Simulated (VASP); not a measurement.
# NbRu (R-3m) in VASP: notebook

NbRu is run at these levels: r2SCAN; tasks: single point.

Everything below comes from runs of VASP 6.6.1. Logs are shortened: lines on timing, memory, paths and dates and some standing lists are left out, and cuts for length are marked.

**1. The cell of the first run**

Symmetry: R-3m, No. 166, trigonal system. Conventional cell: a = 4.754 Å, b = 4.754 Å, c = 4.949 Å, α = 90.00°, β = 90.00°, γ = 120.00°. Within 3.3 Å of Nb (site symmetry -3m) lie 8 Ru at 2.47 to 2.87 Å and 6 Nb at 3.20 Å. Ru (site symmetry -3m) has 8 Nb at 2.47 to 2.87 Å and 6 Ru at 3.20 Å within 3.3 Å.

**2. Single point, r2SCAN**

Input file POSCAR:

```
NbRu
1.0
    3.1931821223     -0.1680622170     -0.1680622170
   -0.1680622170      3.1931821223     -0.1680622170
   -0.1680622170     -0.1680622170      3.1931821223
Nb Ru
1 1
Direct
    0.0000000000      0.0000000000      0.0000000000
    0.5000000000      0.5000000000      0.5000000000
```

Input file INCAR.step1:

```
SYSTEM = NbRu
  PREC = Accurate
  ENCUT = 520
  ISMEAR = 0
  SIGMA = 0.15
  LREAL = .False.
  LASPH = .True.
  NELM = 60
  NBANDS = 20
  GGA = PE
  ALGO = Normal
  EDIFF = 1E-4
  LWAVE = .True.
  LCHARG = .False.
```

Input file INCAR.step2:

```
SYSTEM = NbRu
  PREC = Accurate
  ENCUT = 520
  EDIFF = 1E-7
  ISMEAR = 0
  SIGMA = 0.15
  LREAL = .False.
  LASPH = .True.
  NELM = 60
  ALGO = Normal
  ISIF = 2
  LWAVE = .False.
  LCHARG = .False.
  METAGGA = R2SCAN
  LMIXTAU = .True.
  NBANDS = 20
  ISTART = 1
```

Input file KPOINTS:

```
Automatic mesh
0
Gamma
  16 16 16
  0 0 0
```

Potentials or basis: VASP PAW PBE potentials, release 64 (Nb_sv, Ru_pv).

Command:

```console
$ cat potpaw_PBE.64/Nb_sv/POTCAR potpaw_PBE.64/Ru_pv/POTCAR > POTCAR
$ cp INCAR.step1 INCAR
$ mpirun -np 1 vasp_std > vasp.out
$ cp INCAR.step2 INCAR
$ mpirun -np 1 vasp_std > vasp.out
```

OUTCAR:

```text
SYSTEM = NbRu
   PREC = Accurate
   ENCUT = 520
   EDIFF = 1E-7
   ISMEAR = 0
   LREAL = .False.
   LASPH = .True.
   NELM = 60
   ISIF = 2
   METAGGA = R2SCAN
   ISTART = 1

 ion  position               nearest neighbor table
   1  0.000  0.000  0.000-   2 2.47   2 2.47   2 2.87   2 2.87   2 2.87   2 2.87   2 2.87   2 2.87

   2  0.500  0.500  0.500-   1 2.47   1 2.47   1 2.87   1 2.87   1 2.87   1 2.87   1 2.87   1 2.87

  LATTYP: Found a trigonal (rhomboedric) cell.
 ALAT       =     3.2020152847
 COS(alpha) =    -0.1019283747

  Lattice vectors:

 A1 = (   3.1931821223,  -0.1680622170,  -0.1680622170)
 A2 = (  -0.1680622170,   3.1931821223,  -0.1680622170)
 A3 = (  -0.1680622170,  -0.1680622170,   3.1931821223)

Analysis of symmetry for initial positions (statically):
=====================================================================
 Subroutine PRICEL returns:
 Original cell was already a primitive cell.

 Routine SETGRP: Setting up the symmetry group for a
 trigonal (rhombohedral) supercell.

 Subroutine GETGRP returns: Found 12 space group operations
 (whereof 12 operations were pure point group operations)
 out of a pool of 12 trial point group operations.

The static configuration has the point symmetry D_3d.

Analysis of symmetry for dynamics (positions and initial velocities):
=====================================================================
 Subroutine PRICEL returns:
 Original cell was already a primitive cell.

 Routine SETGRP: Setting up the symmetry group for a
 trigonal (rhombohedral) supercell.

 Subroutine GETGRP returns: Found 12 space group operations
 (whereof 12 operations were pure point group operations)
 out of a pool of 12 trial point group operations.

The dynamic configuration has the point symmetry D_3d.

 Subroutine INISYM returns: Found 12 space group operations
 (whereof 12 operations are pure point group operations),
 and found     1 'primitive' translations

----------------------------------------------------------------------------------------

                                     Primitive cell

  volume of cell :      32.2789

  direct lattice vectors                    reciprocal lattice vectors
     3.193182122 -0.168062217 -0.168062217     0.315009390  0.017500522  0.017500522
    -0.168062217  3.193182122 -0.168062217     0.017500522  0.315009390  0.017500522
    -0.168062217 -0.168062217  3.193182122     0.017500522  0.017500522  0.315009390

  length of vectors
     3.202015285  3.202015285  3.202015285     0.315980146  0.315980146  0.315980146

  position of ions in fractional coordinates (direct lattice)
     0.000000000  0.000000000  0.000000000
     0.500000000  0.500000000  0.500000000

  ion indices of the primitive-cell ions
   primitive index   ion index
                 1           1
                 2           2

----------------------------------------------------------------------------------------

 KPOINTS: Automatic mesh

Automatic generation of k-mesh.
 Grid dimensions read from file:
 generate k-points for:   16   16   16

 Generating k-lattice:

  Cartesian coordinates                     Fractional coordinates (reciprocal lattice)
     0.019688087  0.001093783  0.001093783     0.062500000 -0.000000000 -0.000000000
     0.001093783  0.019688087  0.001093783    -0.000000000  0.062500000 -0.000000000
     0.001093783  0.001093783  0.019688087    -0.000000000 -0.000000000  0.062500000

  Length of vectors
     0.019748759  0.019748759  0.019748759

  Shift w.r.t. Gamma in fractional coordinates (k-lattice)
     0.000000000  0.000000000  0.000000000

 Subroutine IBZKPT returns following result:
 ===========================================

 Found    417 irreducible k-points:

 Following reciprocal coordinates:
            Coordinates               Weight
  0.000000  0.000000  0.000000      1.000000
  0.062500 -0.000000 -0.000000      6.000000
  0.125000 -0.000000 -0.000000      6.000000
  0.187500 -0.000000 -0.000000      6.000000
  0.250000 -0.000000 -0.000000      6.000000
  0.312500 -0.000000  0.000000      6.000000
[... 16 lines left out ...]
 -0.125000  0.062500  0.000000     12.000000
 -0.062500  0.062500  0.000000      6.000000
 [... further k-points ...]
   k-points           NKPTS =    417   k-points in BZ     NKDIM =    417   number of bands    NBANDS=     20
   number of dos      NEDOS =    301   number of ions     NIONS =      2
   total plane-waves  NPLWV =  13824
   dimension x,y,z NGX =    24 NGY =   24 NGZ =   24
   dimension x,y,z NGXF=    48 NGYF=   48 NGZF=   48
   ions per type =               1   1
   NGX,Y,Z   is equivalent  to a cutoff of  12.46, 12.46, 12.46 a.u.
   NGXF,Y,Z  is equivalent  to a cutoff of  24.92, 24.92, 24.92 a.u.
 SYSTEM =  NbRu
   PREC   = accura    normal or accurate (medium, high low for compatibility)
   ISTART =      1    job   : 0-new  1-cont  2-samecut
   ICHARG =      0    charge: 1-file 2-atom 10-const
   ISPIN  =      1    spin polarized calculation?
   LNONCOLLINEAR =      F non collinear calculations
   LSORBIT =      F    spin-orbit coupling
   LASPH  =      T    aspherical Exc in radial PAW
   ENCUT  =  520.0 eV  38.22 Ry    6.18 a.u.   5.95  5.95  5.95*2*pi/ulx,y,z
   NELM   =     60;   NELMIN=  2; NELMDL=  0     # of ELM steps
   EDIFF  = 0.1E-06   stopping-criterion for ELM
   LREAL  =      F    real-space projection
   EDIFFG = 0.1E-05   stopping-criterion for IOM
   NSW    =      0    number of steps for IOM
   IBRION =     -1    ionic relax: 0-MD 1-quasi-New 2-CG
   NFREE  =      0    steps in history (QN), initial steepest desc. (CG)
   ISIF   =      2    stress and relaxation
   ISYM   =      2    0-nonsym 1-usesym 2-fastsym
   POTIM  = 0.5000    time-step for ionic-motion
   TEBEG  =    0.0;   TEEND  =   0.0 temperature during run
   PSTRESS=    0.0 pullay stress
   NELECT =      27.0000    total number of electrons
   NUPDOWN=      -1.0000    fix difference up-down
   EMIN   =  10.00;   EMAX   =-10.00  energy-range for DOS
   EFERMI =   0.00;   METHOD = LEGACY
   ISMEAR =     0;   SIGMA  =   0.15  broadening in eV -4-tet -1-fermi 0-gaus
   EFERMI_NEDOS =   21; number of points for ismear=-14 and -15
   IALGO  =     38    algorithm
   IMIX   =      4    mixing-type and parameters
     AMIX     =   0.40;   BMIX     =  1.00
     AMIX_MAG =   1.60;   BMIX_MAG =  1.00
  volume/ion in A,a.u.               =      16.14       108.91
  Fermi-wavevector in a.u.,A,eV,Ry     =   1.542492  2.914888 32.372107  2.379283
  Thomas-Fermi vector in A             =   2.648289
   LORBIT       =      0    0 simple, 1 ext, 2 COOP (PROOUT), +10 PAW based schemes
   METAGGA = R2SCAN    functional components
   LHFCALC =     F    Hartree Fock is set to
   AEXX    =    0.0000 exact exchange contribution
   IVDW    =     0    specifies the selected vdW correction
   LEPSILON=     F    determine dielectric tensor
   LRPA    =     F    only Hartree local field effects (RPA)
 non-spin polarized calculation
 Gauss-broadening in eV      SIGMA  =   0.15
  energy-cutoff  :      520.00
  volume of cell :       32.28
 maximum number of plane-waves:       888
   NGX = 11   NGY = 11   NGZ = 11

 number of electron      26.9999997 magnetization

 Free energy of the ion-electron system (eV)
  ---------------------------------------------------
  ext. energy  EPLUGINS =         0.00000000
  ---------------------------------------------------
  free energy    TOTEN  =       -50.39777750 eV

  energy without entropy =      -50.36107957  energy(sigma->0) =      -50.37942854

 E-fermi :  12.3058     XC(G=0): -14.2299

 val. band max:       12.3057838462   @ k =   0.3750   0.2500   0.1250
 cond. band min:      12.3063320873   @ k =  -0.2500   0.5000   0.1875
 fundamental gap:      0.0005482411
 Fermi energy:        12.3058058471

 k-point     1 :       0.0000    0.0000    0.0000
  band No.  band energies     occupation
      1     -45.2103      2.00000
      2     -32.3998      2.00000
      3     -32.0338      2.00000
      4     -32.0338      2.00000
      5     -20.4273      2.00000
      6     -20.3126      2.00000
[... 12 lines left out ...]
     19      20.6535      0.00000
     20      20.6535      0.00000

 k-point     2 :       0.0625   -0.0000   -0.0000
  band No.  band energies     occupation
      1     -45.2095      2.00000
      2     -32.3984      2.00000
      3     -32.0366      2.00000
      4     -32.0334      2.00000
      5     -20.4364      2.00000
      6     -20.3228      2.00000
[... 12 lines left out ...]
     19      20.6822      0.00000
     20      20.9330      0.00000

 k-point     3 :       0.1250   -0.0000   -0.0000
  band No.  band energies     occupation
      1     -45.2073      2.00000
      2     -32.3943      2.00000
      3     -32.0442      2.00000
      4     -32.0324      2.00000
      5     -20.4667      2.00000
      6     -20.3471      2.00000
[... 12 lines left out ...]
     19      20.3203      0.00000
     20      21.0211      0.00000

 k-point     4 :       0.1875   -0.0000   -0.0000
  band No.  band energies     occupation
      1     -45.2041      2.00000
      2     -32.3885      2.00000
      3     -32.0555      2.00000
      4     -32.0307      2.00000
      5     -20.5220      2.00000
      6     -20.3730      2.00000
[... 12 lines left out ...]
     19      19.4733      0.00000
     20      21.0202      0.00000

 k-point     5 :       0.2500   -0.0000   -0.0000
  band No.  band energies     occupation
      1     -45.2002      2.00000
      2     -32.3820      2.00000
      3     -32.0682      2.00000
      4     -32.0287      2.00000
      5     -20.5951      2.00000
      6     -20.3948      2.00000
[... 12 lines left out ...]
     19      18.4838      0.00000
     20      21.0201      0.00000

 k-point     6 :       0.3125   -0.0000    0.0000
  band No.  band energies     occupation
      1     -45.1963      2.00000
      2     -32.3760      2.00000
      3     -32.0803      2.00000
      4     -32.0268      2.00000
      5     -20.6714      2.00000
      6     -20.4125      2.00000
[... 12 lines left out ...]
     19      17.5884      0.00000
     20      21.0200      0.00000

 k-point     7 :       0.3750   -0.0000   -0.0000
  band No.  band energies     occupation
      1     -45.1930      2.00000
      2     -32.3713      2.00000
      3     -32.0900      2.00000
      4     -32.0251      2.00000
      5     -20.7369      2.00000
      6     -20.4261      2.00000
[... 12 lines left out ...]
     19      16.9611      0.00000
     20      21.0199      0.00000
[... 277 lines left out ...]
 k-point    20 :      -0.3125    0.0625    0.0000
  band No.  band energies     occupation
      1     -45.1937      2.00000
      2     -32.3887      2.00000
      3     -32.0803      2.00000
      4     -32.0286      2.00000
      5     -20.6505      2.00000
      6     -20.4105      2.00000
[... 12 lines left out ...]
     19      17.8870      0.00000
     20      21.0200      0.00000

 k-point    21 :      -0.2500    0.0625    0.0000
  band No.  band energies     occupation
      1     -45.1976      2.00000
      2     -32.3947      2.00000
      3     -32.0679      2.00000
      4     -32.0305      2.00000
      5     -20.5727      2.00000
      6     -20.3951      2.00000
[... 12 lines left out ...]
     19      18.9045      0.00000
     20      21.0201      0.00000

 k-point    22 :      -0.1875    0.0625    0.0000
  band No.  band energies     occupation
      1     -45.2017      2.00000
      2     -32.3994      2.00000
      3     -32.0552      2.00000
      4     -32.0324      2.00000
      5     -20.5006      2.00000
      6     -20.3771      2.00000
[... 12 lines left out ...]
     19      19.9544      0.00000
     20      21.0203      0.00000

 k-point    23 :      -0.1250    0.0625    0.0000
  band No.  band energies     occupation
      1     -45.2054      2.00000
      2     -32.4019      2.00000
      3     -32.0441      2.00000
      4     -32.0340      2.00000
      5     -20.4517      2.00000
      6     -20.3534      2.00000
[... 12 lines left out ...]
     19      20.7755      0.00000
     20      21.0213      0.00000

 k-point    24 :      -0.0625    0.0625    0.0000
  band No.  band energies     occupation
      1     -45.2082      2.00000
      2     -32.4016      2.00000
      3     -32.0373      2.00000
      4     -32.0346      2.00000
      5     -20.4332      2.00000
      6     -20.3296      2.00000
[... 12 lines left out ...]
     19      20.9258      0.00000
     20      21.0927      0.00000

 [... further k-points ...]
[... 5 lines left out ...]
  --------------------------------------------------------------------------------------
  -------------------------------------------------------------------------------------
  Total       -0.0331255     -0.0331255     -0.0331255      2.0822964      2.0822964      2.0822964
  in kB       -1.6441963     -1.6441963     -1.6441963    103.3555841    103.3555841    103.3555841
  external PRESSURE =      -1.6441963 kB  Pullay stress =       0.0000000 kB

 VOLUME and BASIS-vectors are now :
 -----------------------------------------------------------------------------
  energy-cutoff  :      520.00
  volume of cell :       32.28
      direct lattice vectors                 reciprocal lattice vectors
     3.193182122 -0.168062217 -0.168062217     0.315009390  0.017500522  0.017500522
    -0.168062217  3.193182122 -0.168062217     0.017500522  0.315009390  0.017500522
    -0.168062217 -0.168062217  3.193182122     0.017500522  0.017500522  0.315009390

 POSITION                                       TOTAL-FORCE (eV/Angst)
 -----------------------------------------------------------------------------------
      0.00000      0.00000      0.00000         0.000000     -0.000000     -0.000000
      1.42853      1.42853      1.42853        -0.000000      0.000000      0.000000
 -----------------------------------------------------------------------------------
    total drift:                                0.000000      0.000000     -0.000000

  FREE ENERGIE OF THE ION-ELECTRON SYSTEM (eV)
  ---------------------------------------------------
  free  energy   TOTEN  =       -50.3977775016 eV

  energy  without entropy=      -50.3610795749  energy(sigma->0) =      -50.37942854
```

Run time: 9.7 min. Hardware: 1 thread of Intel Xeon Platinum 8259CL at 2.50GHz (Skylake/Cascade Lake), shared host; peak memory 0.37 GiB.

What came out:

- Free energy: -50.3978 eV
- Pressure: -0.2 GPa
- Band gap on the k mesh: zero (an odd number of electrons rules out a gap without spin polarisation)

Caveat: the PAW data sets were made with another functional, which shifts forces and pressure a little.

**3. Single point, r2SCAN**

Input file POSCAR:

```
NbRu
1.0
    3.1960092970      0.1997505811      0.1997505811
    0.1997505811      3.1960092970      0.1997505811
    0.1997505811      0.1997505811      3.1960092970
Nb Ru
1 1
Direct
    0.0000000000      0.0000000000      0.0000000000
    0.5000000000      0.5000000000      0.5000000000
```

Input file INCAR.step1:

```
SYSTEM = NbRu
  ALGO = Normal
  EDIFF = 1E-4
  ENCUT = 520
  GGA = PE
  ISMEAR = 0
  LASPH = .TRUE.
  LCHARG = .FALSE.
  LREAL = .FALSE.
  LWAVE = .TRUE.
  NBANDS = 20
  NELM = 80
  PREC = Accurate
  SIGMA = 0.15
```

Input file INCAR.step2:

```
SYSTEM = NbRu
  ALGO = Normal
  EDIFF = 1E-7
  ENCUT = 520
  ISIF = 2
  ISMEAR = 0
  ISTART = 1
  LASPH = .TRUE.
  LCHARG = .FALSE.
  LMIXTAU = .TRUE.
  LREAL = .FALSE.
  LWAVE = .FALSE.
  METAGGA = R2SCAN
  NBANDS = 20
  NELM = 80
  PREC = Accurate
  SIGMA = 0.15
```

Input file KPOINTS:

```
k-points
0
G
  16 16 16
  0 0 0
```

Potentials or basis: VASP PAW PBE potentials, release 64 (Nb_sv, Ru_pv).

Command:

```console
$ cat potpaw_PBE.64/Nb_sv/POTCAR potpaw_PBE.64/Ru_pv/POTCAR > POTCAR
$ cp INCAR.step1 INCAR
$ mpirun -np 1 vasp_std > vasp.out
$ cp INCAR.step2 INCAR
$ mpirun -np 1 vasp_std > vasp.out
```

It took 9.9 min on 1 thread of Intel Xeon Platinum 8259CL at 2.50GHz (Skylake/Cascade Lake), shared host; peak memory 0.37 GiB.

Results (log left out):

* Free energy: -50.4727 eV
* Pressure: -0.7 GPa
* Band gap on the k mesh: zero (an odd number of electrons rules out a gap without spin polarisation)

Stress tensor (GPa, compression positive):
```
-0.66 -5.56 -5.56
-5.56 -0.66 -5.56
-5.56 -5.56 -0.66
```

Levels at points of the mesh, in eV from the Fermi level:
```tsv
k point	band 9	band 10	band 11	band 12	band 13	band 14	band 15	band 16	band 17	band 18
(0.00, 0.00, 0.00)	-5.86	-5.86	-3.48	-3.48	-1.17	1.45	1.45	2.07	4.35	4.35
(0.50, 0.00, 0.00)	-4.27	-3.75	-2.36	-2.30	-2.18	-1.47	-0.20	0.10	1.08	1.51
(0.50, 0.50, 0.00)	-5.69	-4.41	-4.03	-0.33	0.19	0.27	1.83	2.09	3.13	3.23
(0.50, 0.50, 0.50)	-3.48	-3.35	-3.35	-2.57	-2.57	-0.26	-0.26	3.21	3.21	6.66
```

Caveat: the PAW data sets were made with another functional, which shifts forces and pressure a little.
